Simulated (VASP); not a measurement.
**Sn3Bi under changes of volume**

One of the cells (29.791 Å³/atom); the others are scaled copies at fixed shape and fractional positions:

```
Bi Sn
1.0
    -2.36682    2.36682    5.31807
     2.36682   -2.36682    5.31807
     2.36682    2.36682   -5.31807
Bi Sn
1 3
Direct
  0.00000 0.00000 0.00000
  0.75000 0.25000 0.50000
  0.25000 0.75000 0.50000
  0.50000 0.50000 0.00000
```

The cell comes from a database or a generator and needn't be the stable form of this composition.

```yaml
Program: VASP 6.6.1
Functional: PBE
Potentials_or_basis: VASP PAW PBE potentials, release 64 (Bi_d, Sn_d)
Cutoff: 520 eV
k_mesh: 8 × 8 × 8
Occupations: fermi-dirac, width 0.05 eV
Spin: no spin polarisation
```

```tsv
volume (Å³/atom)	energy over the lowest point (meV/atom)	pressure (GPa)
27.455	15.59	3.3
28.039	5.62	2.0
28.623	0.00	0.9
29.791	0.02	-1.0
30.375	4.85	-1.8
30.959	?	?
```

Question: What does the run at 30.959 Å³/atom give?

Answer: Energy over the lowest point 12.41 meV/atom; pressure -2.5 GPa.

Worked out: A Birch-Murnaghan fit of order 3 (a polynomial in V^(-2/3)) to the other rows has its minimum at 29.20 Å³/atom with B0 = V·E''(V) = 48 GPa and B' = 4.7 at fixed shape and positions, which overstates the stiffness. It gives 12.44 meV/atom at 30.959 Å³/atom, against the run's 12.41, and -dE/dV = -2.4 GPa, against -2.5.

Energies are extrapolated to zero smearing.

Cost: 6 timed runs behind this (PBE equation of state; inputs of 4 atoms) took 4.3 to 8.3 min of wall time each (median 7.5 min), on one MPI rank of Intel Xeon Platinum 8375C (Ice Lake). Launch command: `mpirun -np 1 vasp_std > vasp.out`. The hosts were shared with other jobs, which can slow a run.
